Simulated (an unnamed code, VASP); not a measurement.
## CaF2 (Fluorite) in two plane-wave programs

One calculation is typed for both programs; each brings its own data sets and cutoff. How far apart do they land?

Main program and level: unnamed code; plane waves, with VASP 6.6.1 beside it; zone-centre phonons at LDA and zone-centre phonons at PBEsol with D3(BJ).

## (1) The starting structure

It takes space group Fm-3m (No. 225, cubic). The conventional cell has a = 5.337 Å, b = 5.337 Å, c = 5.337 Å, α = 90.00°, β = 90.00°, γ = 90.00°. Nearest to Ca lie 8 F at 2.31 Å. Nearest to F lie 4 Ca at 2.31 Å. Farther neighbours and most contacts between anions are not listed.

As a file:

```cif
data_structure
_symmetry_space_group_name_H-M 'P 1'
_symmetry_Int_Tables_number 1
_cell_length_a 3.7735
_cell_length_b 3.7735
_cell_length_c 3.7735
_cell_angle_alpha 60.000
_cell_angle_beta 60.000
_cell_angle_gamma 60.000
_cell_volume 37.99
loop_
_atom_site_label
_atom_site_type_symbol
_atom_site_fract_x
_atom_site_fract_y
_atom_site_fract_z
_atom_site_occupancy
Ca1 Ca 0.00000 0.00000 0.00000 1
F2 F 0.75000 0.75000 0.75000 1
F3 F 0.25000 0.25000 0.25000 1
```

## (2) the unnamed code: zone-centre phonons, LDA

The unnamed code runs on its default PAW (the set named soft_2) files.

Second derivatives magnify differences that forces hide, and they need a tight electronic threshold.

input.yaml

```yaml
crystal:
  lattice:
    - [0.0, 2.6682843244, 2.6682843244]
    - [2.6682843244, 0.0, 2.6682843244]
    - [2.6682843244, 2.6682843244, 0.0]
  atoms:
    - { symbol: Ca, position: [0.0, 0.0, 0.0] }
    - { symbol: F, position: [0.75, 0.75, 0.75] }
    - { symbol: F, position: [0.25, 0.25, 0.25] }
hamiltonian:
  xc: lda
  pseudopotentials: { kind: paw }
kpoints:
  mp_grid: { grid: [10, 10, 10] }
scf:
  occupations: { method: gaussian, width: 0.03 }
phonons:
  method: dfpt
  qpoints: [[0, 0, 0]]
```

The run is started by

```console
> dft run input.yaml --threads 4 --pin off --max-ram 9216MiB --backend cpu --events-out ev --progress --plain --runs-dir out
```

Numbers of over 12 decimals in the logs are rounded to 6 here.

Output:

```text
zone centre: on kpoints.mp_grid the ground state, and the responses unless they are solved on pairs of k-points, stand on 102 of the mesh's 1000 k-points, reduced under 8 symmetry operations, with k and −k counted as one. Each operation leaves every solved displacement unchanged or reverses it
Engine: dft, x86_64-unknown-linux-gnu
Pseudopotentials: kind: paw
Pseudopotential: Ca, paw, valence charge 10, recommended cutoff 420 eV (normal), Ca.paw
Pseudopotential: F, paw, valence charge 7, recommended cutoff 420 eV (normal), F.paw
Functional definition: SPW92
  exchange = slater_x
  correlation = pw_c
Crystal: 3 atoms, lattice volume = 37.995 Å³
Basis set: ecut = 420 eV, 725 PW (Γ), exchange–correlation on 54×54×54 points (8 copies of the dense FFT grid, shifted against one another)
Bands: 16, of which v1, the nominal top of the filled ones, is band 12 counted from 1 (11 counted from 0)
Symmetry: 48 space group operations
k-points: 102 of 1000 (irreducible under 8 space group operations, time reversal used)
Non-local potential: Ca, projectors of the file, l = 0: 3, l = 1: 2, l = 2: 2
Non-local potential: F, projectors of the file, l = 0: 2, l = 1: 2, l = 2: 1
PAW form: soft (Blöchl's): semilocal exchange-correlation on the pseudo side does not see the compensation charge
PAW frozen core: Ca, regenerated for the run's functional, and the local potential with it (the file was generated under x = pbe(κ = 0.804, μ = 0.219515), c = pbe(β = 0.066725))
PAW frozen core: F, regenerated for the run's functional, and the local potential with it (the file was generated under x = pbe(κ = 0.804, μ = 0.219515), c = pbe(β = 0.066725))
PAW one-centre angular grid: Ca, 110 points (default); XC on 64 Gauss nodes
PAW one-centre angular grid: F, 110 points (default); XC on 64 Gauss nodes
Initial density: superposition of atomic densities (neutral atoms: chi_scale 0, normalization atom), corrected by the library's trained network
Initial wavefunctions: pseudopotential atomic-orbital guess
Functional: x = slater, c = lda
SCF iter   1: F=—  HF=-3366.688106 eV  |F-HF|=—  |Δ(HF+E_count)|=         —  Δρ=1.96e-2  dr2=1.04e-1  ethr=1.77e-3  ⟨swp⟩=6.7  Hψ=10168  notcnv=0
preconditioner: auto → none  [insulator: Δε(μ)=7.069 eV  Ē_g=18.351 eV  σ=0.030 eV  W_gap=1.00  n_scr=14 (ndim 8)  ℏωp=28.3 eV  f_vac=0.104  D(μ)=0.00/eV (n_scr^D=0)  ε∞_Penn≈3.4]
SCF iter   2: F=—  HF=-3366.661651 eV  |F-HF|=—  |Δ(HF+E_count)|=   2.65e-2  Δρ=1.02e-2  dr2=1.88e-2  ethr=4.32e-4  ⟨swp⟩=2.0  Hψ=3864  notcnv=0
SCF iter   3: F=—  HF=-3366.655571 eV  |F-HF|=—  |Δ(HF+E_count)|=   6.08e-3  Δρ=2.03e-3  dr2=7.96e-4  ethr=7.85e-5  ⟨swp⟩=2.0  Hψ=2730  notcnv=0
SCF iter   4: F=—  HF=-3366.655331 eV  |F-HF|=—  |Δ(HF+E_count)|=   2.40e-4  Δρ=4.82e-4  dr2=2.38e-5  ethr=3.32e-6  ⟨swp⟩=2.5  Hψ=2766  notcnv=0
SCF iter   5: F=—  HF=-3366.655321 eV  |F-HF|=—  |Δ(HF+E_count)|=   9.54e-6  Δρ=3.31e-5  dr2=1.66e-7  ethr=9.92e-8  ⟨swp⟩=2.4  Hψ=2607  notcnv=0
SCF iter   6: F=—  HF=-3366.655323 eV  |F-HF|=—  |Δ(HF+E_count)|=   1.58e-6  Δρ=3.47e-6  dr2=3.12e-9  ethr=6.90e-10  ⟨swp⟩=2.0  Hψ=2518  notcnv=0
SCF iter   7: F=—  HF=-3366.655323 eV  |F-HF|=—  |Δ(HF+E_count)|=  6.24e-10  Δρ=2.70e-7  dr2=1.43e-11  ethr=1.30e-11  ⟨swp⟩=2.0  Hψ=2290  notcnv=0
SCF iter   8: F=-3366.655323 eV  HF=-3366.655323 eV  |F-HF|=0.00e0  |Δ(HF+E_count)|=  2.27e-12  Δρ=2.17e-8  dr2=6.43e-14  ethr=1.00e-12  ⟨swp⟩=5.0  Hψ=6651  notcnv=0
SCF 1 converged in 8 iterations: F = -3366.655323 eV  dr2 = 6.43e-14
  greatest PAW one-centre occupation: 0.996 electrons in one spin orbital (limit 2), on the Ca atom at site 0 (counted from 0), in its partial waves of l = 0
DFPT response loops at Γ: preconditioner auto → none (the input reference at scf.mixing.eps_inf says where Resta's filter doesn't serve); β = 0.50; Broyden in place of MSR1
SCF converged after 8 iterations
Free energy (F): -3366.655323 eV
Harris-Foulkes:  -3366.655323 eV  (|F-HF|=0.00e0)
Internal energy: -3366.655323 eV  (E = F + TS)
E sigma→0 (E₀):  -3366.655323 eV
Fermi energy:    7.263873 eV
--- Per-component energies (eV) ---
  E_band       = -175.469589
  E_kinetic    = 691.595848
  E_local      = -1730.447662  (includes V_loc(G=0)·N_el)
  E_nonlocal   = 218.395515
  E_hartree    = 610.102066
  E_xc         = -293.432566
  E_vxc        = -374.868002  (∫ρ·V_xc dr)
  E_paw        = -1191.600492  (= ΣΔE_a)
  E_vpaw       = -200.353482  (= ΣTr[D̂ρ^β])
  E_aug_tail   = 0.004066  (compensation charges beyond the density's cutoff)
  E_ewald      = -1671.781766
  E_core_change = 0.509669  (= ΣΔE_core)
  E_smearing   = -0.000000  (= −TS)
  E_closure    = -0.000000  (closes the sum)
  Σ components = -3366.655323   (vs F -3366.655323, Δ=0.00e0)
--- Band table (eV; the first three rows and the last of 102) ---
  k-point 0: bands = [... 8 lower, 1.1991, 3.3216, 3.3216, 3.3216, 10.9360, 12.8938, 12.8938, 15.3461]
  k-point 1: bands = [... 8 lower, 1.3008, 3.1858, 3.2683, 3.2683, 11.2105, 12.9206, 12.9206, 15.2315]
  k-point 2: bands = [... 8 lower, 1.5618, 2.8684, 3.1281, 3.1281, 11.8866, 12.9892, 12.9892, 14.9954]
  k-point 101: bands = [... 8 lower, 2.2506, 2.6681, 3.2583, 3.5026, 11.9720, 13.6297, 13.7107, 14.0816]
--- Phonons (Γ-DFPT): 2 representative perturbations + reference, on 102 of 1000 k-points (Σ response iterations 6) ---
  k mesh reduced under 8 symmetry operations, with k and −k counted as one. Each operation leaves every solved displacement unchanged or reverses it
  ASR residual: 2.864e-5 → 0.000e0 eV/Å²; symmetrization residual: 2.118e-6 eV/Å²
  ASR residual per site (eV/Å²): 2.86e-5 2.27e-6 2.27e-6
  Γ frequencies (cm⁻¹): 0.00 0.00 0.00 273.25 273.25 273.25 335.65 335.65 335.65
  non-analytic LO–TO correction: not included (Born effective charges unavailable; polar crystals: no LO–TO splitting at Γ)
--- Phonons (arbitrary-q DFPT): 1 explicit q-point ---
  q = [0, 0, 0] (of the zone-centre solve; hermiticity 7.91e-7, symmetrization 2.60e-14): -0.00 0.00 0.00 273.25 273.25 273.25 335.65 335.65 335.65
  sum rule: each row above includes the acoustic sum rule's correction from the zone centre's row sums; it moved no ω² by more than (0.44 cm⁻¹)²
```

Wall time 1.8 s (4 threads of AMD EPYC 9B45 (Zen 5), shared host); peak memory 0.53 GiB; 6.3 s of CPU time.

Reading the cycles: dr2 is the Hartree energy of the density residual (eV), the measure of convergence; HF is the Harris–Foulkes estimate of the energy, which meets the free energy F at convergence.

## (3) VASP: zone-centre phonons, LDA

The same cell, functional (in two slightly different forms), mesh and smearing now go to VASP, with its own data sets and cutoff.

Lines of VASP's logs that name or quote its potential files are left out.

INCAR

```
SYSTEM = CaF2
PREC = Accurate
ENCUT = 520
EDIFF = 1E-08
NELM = 100
ISMEAR = 0
SIGMA = 0.03
LREAL = .FALSE.
ALGO = Normal
GGA = CA
NBANDS = 18
LORBIT = 11
LWAVE = .FALSE.
LCHARG = .FALSE.
KPAR = 4
IBRION = 6
NFREE = 2
POTIM = 0.015
NSW = 1
ISIF = 2
```

POSCAR

```
CaF2
1.0
    0.0000000000      2.6682843244      2.6682843244
    2.6682843244      0.0000000000      2.6682843244
    2.6682843244      2.6682843244      0.0000000000
Ca F
1 2
Direct
    0.0000000000      0.0000000000      0.0000000000
    0.7500000000      0.7500000000      0.7500000000
    0.2500000000      0.2500000000      0.2500000000
```

KPOINTS

```
Automatic mesh
0
Gamma
10 10 10
0 0 0
```

PAW data sets: Ca_sv and F (LDA family, release 64).

The run is started by

```console
> mpirun -np 4 vasp_std
```

Output:

```text
[banner, memory and clock lines left out]
running    4 mpi-ranks, on    1 nodes
 distrk:  each k-point on    1 cores,    4 groups
 distr:  one band on    1 cores,    1 groups

 POSCAR found type information on POSCAR CaF
 POSCAR found :  2 types and       3 ions
 LDA part: xc-table for (Slater(with rela. corr.)+CA(PZ))
 , standard interpolation
 POSCAR, INCAR and KPOINTS ok, starting setup
 FFT: planning ... GRIDC
 FFT: planning ... GRID_SOFT
 FFT: planning ... GRID
 WAVECAR not read
 entering main loop
       N       E                     dE             d eps       ncg     rms          rms(c)
DAV:   1     0.212613067412E+03    0.21261E+03   -0.13759E+04  1692   0.137E+03
DAV:   2    -0.960101972974E+01   -0.22221E+03   -0.21618E+03  2084   0.361E+02
DAV:   3    -0.199263979434E+02   -0.10325E+02   -0.10298E+02  1794   0.838E+01
DAV:   4    -0.202845558297E+02   -0.35816E+00   -0.35776E+00  2862   0.127E+01
DAV:   5    -0.202874502457E+02   -0.28944E-02   -0.28943E-02  1862   0.115E+00    0.770E+00
DAV:   6    -0.190688414891E+02    0.12186E+01   -0.53098E+00  1730   0.164E+01    0.303E+00
DAV:   7    -0.190268556916E+02    0.41986E-01   -0.15552E-01  1976   0.373E+00    0.165E+00
DAV:   8    -0.190066369484E+02    0.20219E-01   -0.31033E-02  2098   0.195E+00    0.168E-01
DAV:   9    -0.190070629573E+02   -0.42601E-03   -0.42871E-03  2360   0.506E-01    0.112E-01
DAV:  10    -0.190072014825E+02   -0.13853E-03   -0.37289E-04  1910   0.167E-01    0.218E-02
DAV:  11    -0.190072073912E+02   -0.59087E-05   -0.23181E-05  1978   0.524E-02    0.943E-03
DAV:  12    -0.190072067004E+02    0.69071E-06   -0.78638E-06  2678   0.265E-02    0.323E-03
DAV:  13    -0.190072068163E+02   -0.11588E-06   -0.12731E-06  1886   0.110E-02    0.228E-03
DAV:  14    -0.190072067329E+02    0.83390E-07   -0.44415E-07  1882   0.486E-03    0.271E-04
DAV:  15    -0.190072067333E+02   -0.33015E-09   -0.47261E-09  1148   0.779E-04
   1 F= -.19007207E+02 E0= -.19007207E+02  d E =-.240562E-39
[...]
2 F= -.19006563E+02 E0= -.19006563E+02  d E =-.232860E-39
[...]
3 F= -.19006563E+02 E0= -.19006563E+02  d E =-.231854E-39
[...]
4 F= -.19006593E+02 E0= -.19006593E+02  d E =-.271852E-39
 Finite differences progress:
  Degree of freedom:   2/  2
  Displacement:        1/  2
  Total:               3/  4
 bond charge predicted
       N       E                     dE             d eps       ncg     rms          rms(c)
DAV:   1    -0.190029989239E+02    0.35937E-02   -0.41898E+00  6210   0.150E+01    0.146E-01
DAV:   2    -0.190069565516E+02   -0.39576E-02   -0.46201E-02  6522   0.161E+00    0.948E-02
DAV:   3    -0.190066622006E+02    0.29435E-03   -0.11325E-03  9646   0.269E-01    0.405E-02
DAV:   4    -0.190065901441E+02    0.72057E-04   -0.29391E-04  6954   0.170E-01    0.120E-02
DAV:   5    -0.190065932714E+02   -0.31273E-05   -0.43671E-05  6430   0.504E-02    0.870E-03
DAV:   6    -0.190065929952E+02    0.27613E-06   -0.17461E-06  8864   0.128E-02    0.423E-03
DAV:   7    -0.190065926352E+02    0.36005E-06   -0.11285E-06  6842   0.118E-02    0.870E-04
DAV:   8    -0.190065926510E+02   -0.15848E-07   -0.22491E-07  6382   0.409E-03    0.730E-04
DAV:   9    -0.190065926494E+02    0.16303E-08   -0.46627E-09  3174   0.699E-04
   5 F= -.19006593E+02 E0= -.19006593E+02  d E =-.268116E-39
 Finite differences progress:
  Degree of freedom:   2/  2
  Displacement:        2/  2
  Total:               4/  4
```

Parts of OUTCAR (step 3):

```text
ion  position               nearest neighbor table
   1  0.000  0.000  0.000-   2 2.31   2 2.31   2 2.31   2 2.31   3 2.31   3 2.31   3 2.31   3 2.31

  LATTYP: Found a face centered cubic cell.
 ALAT       =     5.3365686488

 Subroutine GETGRP returns: Found 48 space group operations
 (whereof 48 operations were pure point group operations)

The static configuration has the point symmetry O_h .

 Found     47 irreducible k-points:

   k-points           NKPTS =     47   k-points in BZ     NKDIM =     47   number of bands    NBANDS=     18

   dimension x,y,z NGX =    28 NGY =   28 NGZ =   28
   dimension x,y,z NGXF=    56 NGYF=   56 NGZF=   56

   ENCUT  =  520.0 eV  38.22 Ry    6.18 a.u.   7.02  7.02  7.02*2*pi/ulx,y,z

   NELECT =      24.0000    total number of electrons

 k-points in reciprocal lattice and weights: Automatic mesh
   0.00000000  0.00000000  0.00000000       0.001
   0.10000000  0.00000000  0.00000000       0.008
   0.20000000  0.00000000  0.00000000       0.008
   0.30000000  0.00000000  0.00000000       0.008
   0.40000000  0.00000000  0.00000000       0.008
   0.50000000  0.00000000  0.00000000       0.004
   0.10000000  0.10000000  0.00000000       0.006
   0.20000000  0.10000000  0.00000000       0.024
   0.30000000  0.10000000  0.00000000       0.024
[...]
-0.30000000  0.40000000  0.20000000       0.024
  -0.30000000  0.50000000  0.20000000       0.012

 average (electrostatic) potential at core
       1 -44.9547       2 -76.5027       3 -76.5025

 E-fermi :  -0.6927

 k-point     1 :       0.0000    0.0000    0.0000
  band No.  band energies     occupation
    ...
      8      -3.3695      2.00000
      9      -3.3603      2.00000
     10      -1.2399      2.00000
     11      -1.2348      2.00000
     12      -1.2308      2.00000
     13       6.3548      0.00000
     14       8.3202      0.00000
     15       8.3205      0.00000
     16      10.7651      0.00000
     17      10.7894      0.00000
    ...

 k-point     2 :       0.1000    0.0000    0.0000
  band No.  band energies     occupation
    ...
      8      -3.3154      2.00000
      9      -3.2612      2.00000
     10      -1.3734      2.00000
     11      -1.2886      2.00000
     12      -1.2838      2.00000
     13       6.6315      0.00000
     14       8.3457      0.00000
     15       8.3491      0.00000
     16      10.6554      0.00000
     17      10.7511      0.00000
    ...

 k-point     3 :       0.2000    0.0000    0.0000
  band No.  band energies     occupation
    ...
      8      -3.1745      2.00000
      9      -2.9994      2.00000
     10      -1.6904      2.00000
     11      -1.4268      2.00000
     12      -1.4250      2.00000
     13       7.3138      0.00000
     14       8.4110      0.00000
     15       8.4222      0.00000
     16      10.4173      0.00000
     17      10.6695      0.00000
    ...

  Total        0.0052061      0.0037374      0.0037374      0.0000000     -0.0538566      0.0000000
  in kB        0.2195297      0.1575995      0.1575995      0.0000000     -2.2710316      0.0000000
  external PRESSURE =       0.1782429 kB  Pullay stress =       0.0000000 kB

  energy-cutoff  :      520.00
  volume of cell :       37.99
      direct lattice vectors                 reciprocal lattice vectors
     0.000000000  2.668284324  2.668284324    -0.187386327  0.187386327  0.187386327
     2.668284324  0.000000000  2.668284324     0.187386327 -0.187386327  0.187386327
     2.668284324  2.668284324  0.000000000     0.187386327  0.187386327 -0.187386327

 POSITION                                       TOTAL-FORCE (eV/Angst)
 -----------------------------------------------------------------------------------
      0.00000      0.00000      0.00000        -0.042829      0.000000      0.000000
      3.98743      4.00243      4.00243         0.081906      0.000000      0.000000
      1.33414      1.33414      1.33414        -0.039077     -0.000000     -0.000000
 -----------------------------------------------------------------------------------
    total drift:                                0.000007     -0.000000     -0.000001

  FREE ENERGIE OF THE ION-ELECTRON SYSTEM (eV)
  ---------------------------------------------------
  free  energy   TOTEN  =       -19.0065926494 eV

  energy  without entropy=      -19.0065926494  energy(sigma->0) =      -19.00659265

 Eigenvectors and eigenvalues of the dynamical matrix
 ----------------------------------------------------

   1 f  =   10.181378 THz    63.971483 2PiTHz  339.614204 cm-1    42.106776 meV
             X         Y         Z           dx          dy          dz
      0.000000  0.000000  0.000000    -0.000000    0.000000   -0.000000
      4.002426  4.002426  4.002426    -0.030166    0.706114   -0.022203
      1.334142  1.334142  1.334142     0.030166   -0.706114    0.022203

   2 f  =   10.181378 THz    63.971483 2PiTHz  339.614204 cm-1    42.106776 meV
             X         Y         Z           dx          dy          dz
      0.000000  0.000000  0.000000     0.000000   -0.000000    0.000000
      4.002426  4.002426  4.002426    -0.072174    0.019027    0.703156
      1.334142  1.334142  1.334142     0.072174   -0.019027   -0.703156

   3 f  =   10.181378 THz    63.971483 2PiTHz  339.614204 cm-1    42.106776 meV
             X         Y         Z           dx          dy          dz
      0.000000  0.000000  0.000000     0.000000   -0.000000    0.000000
      4.002426  4.002426  4.002426    -0.702767   -0.032263   -0.071261
      1.334142  1.334142  1.334142     0.702767    0.032263    0.071261

   4 f  =    8.458990 THz    53.149400 2PiTHz  282.161523 cm-1    34.983554 meV
             X         Y         Z           dx          dy          dz
      0.000000  0.000000  0.000000     0.154362   -0.230751   -0.640290
      4.002426  4.002426  4.002426    -0.112016    0.167449    0.464640
      1.334142  1.334142  1.334142    -0.112016    0.167449    0.464640

   5 f  =    8.458990 THz    53.149400 2PiTHz  282.161523 cm-1    34.983554 meV
             X         Y         Z           dx          dy          dz
      0.000000  0.000000  0.000000     0.297679   -0.567532    0.276295
      4.002426  4.002426  4.002426    -0.216017    0.411842   -0.200500
      1.334142  1.334142  1.334142    -0.216017    0.411842   -0.200500

   6 f  =    8.458990 THz    53.149400 2PiTHz  282.161523 cm-1    34.983554 meV
             X         Y         Z           dx          dy          dz
      0.000000  0.000000  0.000000    -0.612049   -0.334224   -0.027105
      4.002426  4.002426  4.002426     0.444147    0.242537    0.019669
      1.334142  1.334142  1.334142     0.444147    0.242537    0.019669

   7 f/i=    0.003200 THz     0.020106 2PiTHz    0.106742 cm-1     0.013234 meV
             X         Y         Z           dx          dy          dz
      0.000000  0.000000  0.000000    -0.668285    0.256344   -0.025255
      4.002426  4.002426  4.002426    -0.460460    0.176625   -0.017401
      1.334142  1.334142  1.334142    -0.460460    0.176625   -0.017401

   8 f/i=    0.003200 THz     0.020106 2PiTHz    0.106742 cm-1     0.013234 meV
             X         Y         Z           dx          dy          dz
      0.000000  0.000000  0.000000     0.021322   -0.014928   -0.715736
      4.002426  4.002426  4.002426     0.014691   -0.010285   -0.493154
      1.334142  1.334142  1.334142     0.014691   -0.010285   -0.493154

   9 f/i=    0.003200 THz     0.020106 2PiTHz    0.106742 cm-1     0.013234 meV
             X         Y         Z           dx          dy          dz
      0.000000  0.000000  0.000000    -0.256701   -0.668596    0.006297
      4.002426  4.002426  4.002426    -0.176871   -0.460674    0.004339
      1.334142  1.334142  1.334142    -0.176871   -0.460674    0.004339

 ELASTIC MODULI CONTR FROM IONIC RELAXATION (kBar)
 Direction    XX          YY          ZZ          XY          YZ          ZX
 --------------------------------------------------------------------------------
 XX          -0.0000     -0.0000     -0.0000      0.0000      0.0000      0.0000
 YY          -0.0000     -0.0000     -0.0000      0.0000      0.0000      0.0000
 ZZ          -0.0000     -0.0000     -0.0000      0.0000      0.0000      0.0000
 XY           0.0000      0.0000      0.0000   -135.0192      0.0000     -0.0000
 YZ           0.0000      0.0000      0.0000      0.0000   -135.0192      0.0000
 ZX           0.0000      0.0000      0.0000     -0.0000      0.0000   -135.0192
 --------------------------------------------------------------------------------

 total charge
# of ion       s       p       d       tot
------------------------------------------
    1        2.026   5.873   0.259   8.158
    2        1.725   4.376   0.000   6.101
    3        1.725   4.376   0.000   6.101
--------------------------------------------------
tot          5.477  14.625   0.259  20.361

[... 3 further parts left out ...]
```

CONTCAR:

```
CaF2
   1.00000000000000
     0.0000000000000000    2.6682843244000001    2.6682843244000001
     2.6682843244000001    0.0000000000000000    2.6682843244000001
     2.6682843244000001    2.6682843244000001    0.0000000000000000
  Ca              F
     1     2
Direct
     0.0000000000000000    0.0000000000000000    0.0000000000000000
     0.7528107949109535    0.7471892050890467    0.7471892050890466
     0.2500000000000000    0.2500000000000000    0.2500000000000000
```

[end of part 1 of 2]

[Lines on the potential files, build, host, timing and source positions are cut from VASP's logs without a mark.]

[Logs are printed without paths, hosts, clocks, repeated set-up lines and the standing remarks that a program may print on its own settings, such as how far it seeks lower states.]

[Hosts, paths, dates, database ids (printed as entryN), source tags and the programs' standing remarks are cut or masked in the printed files.]
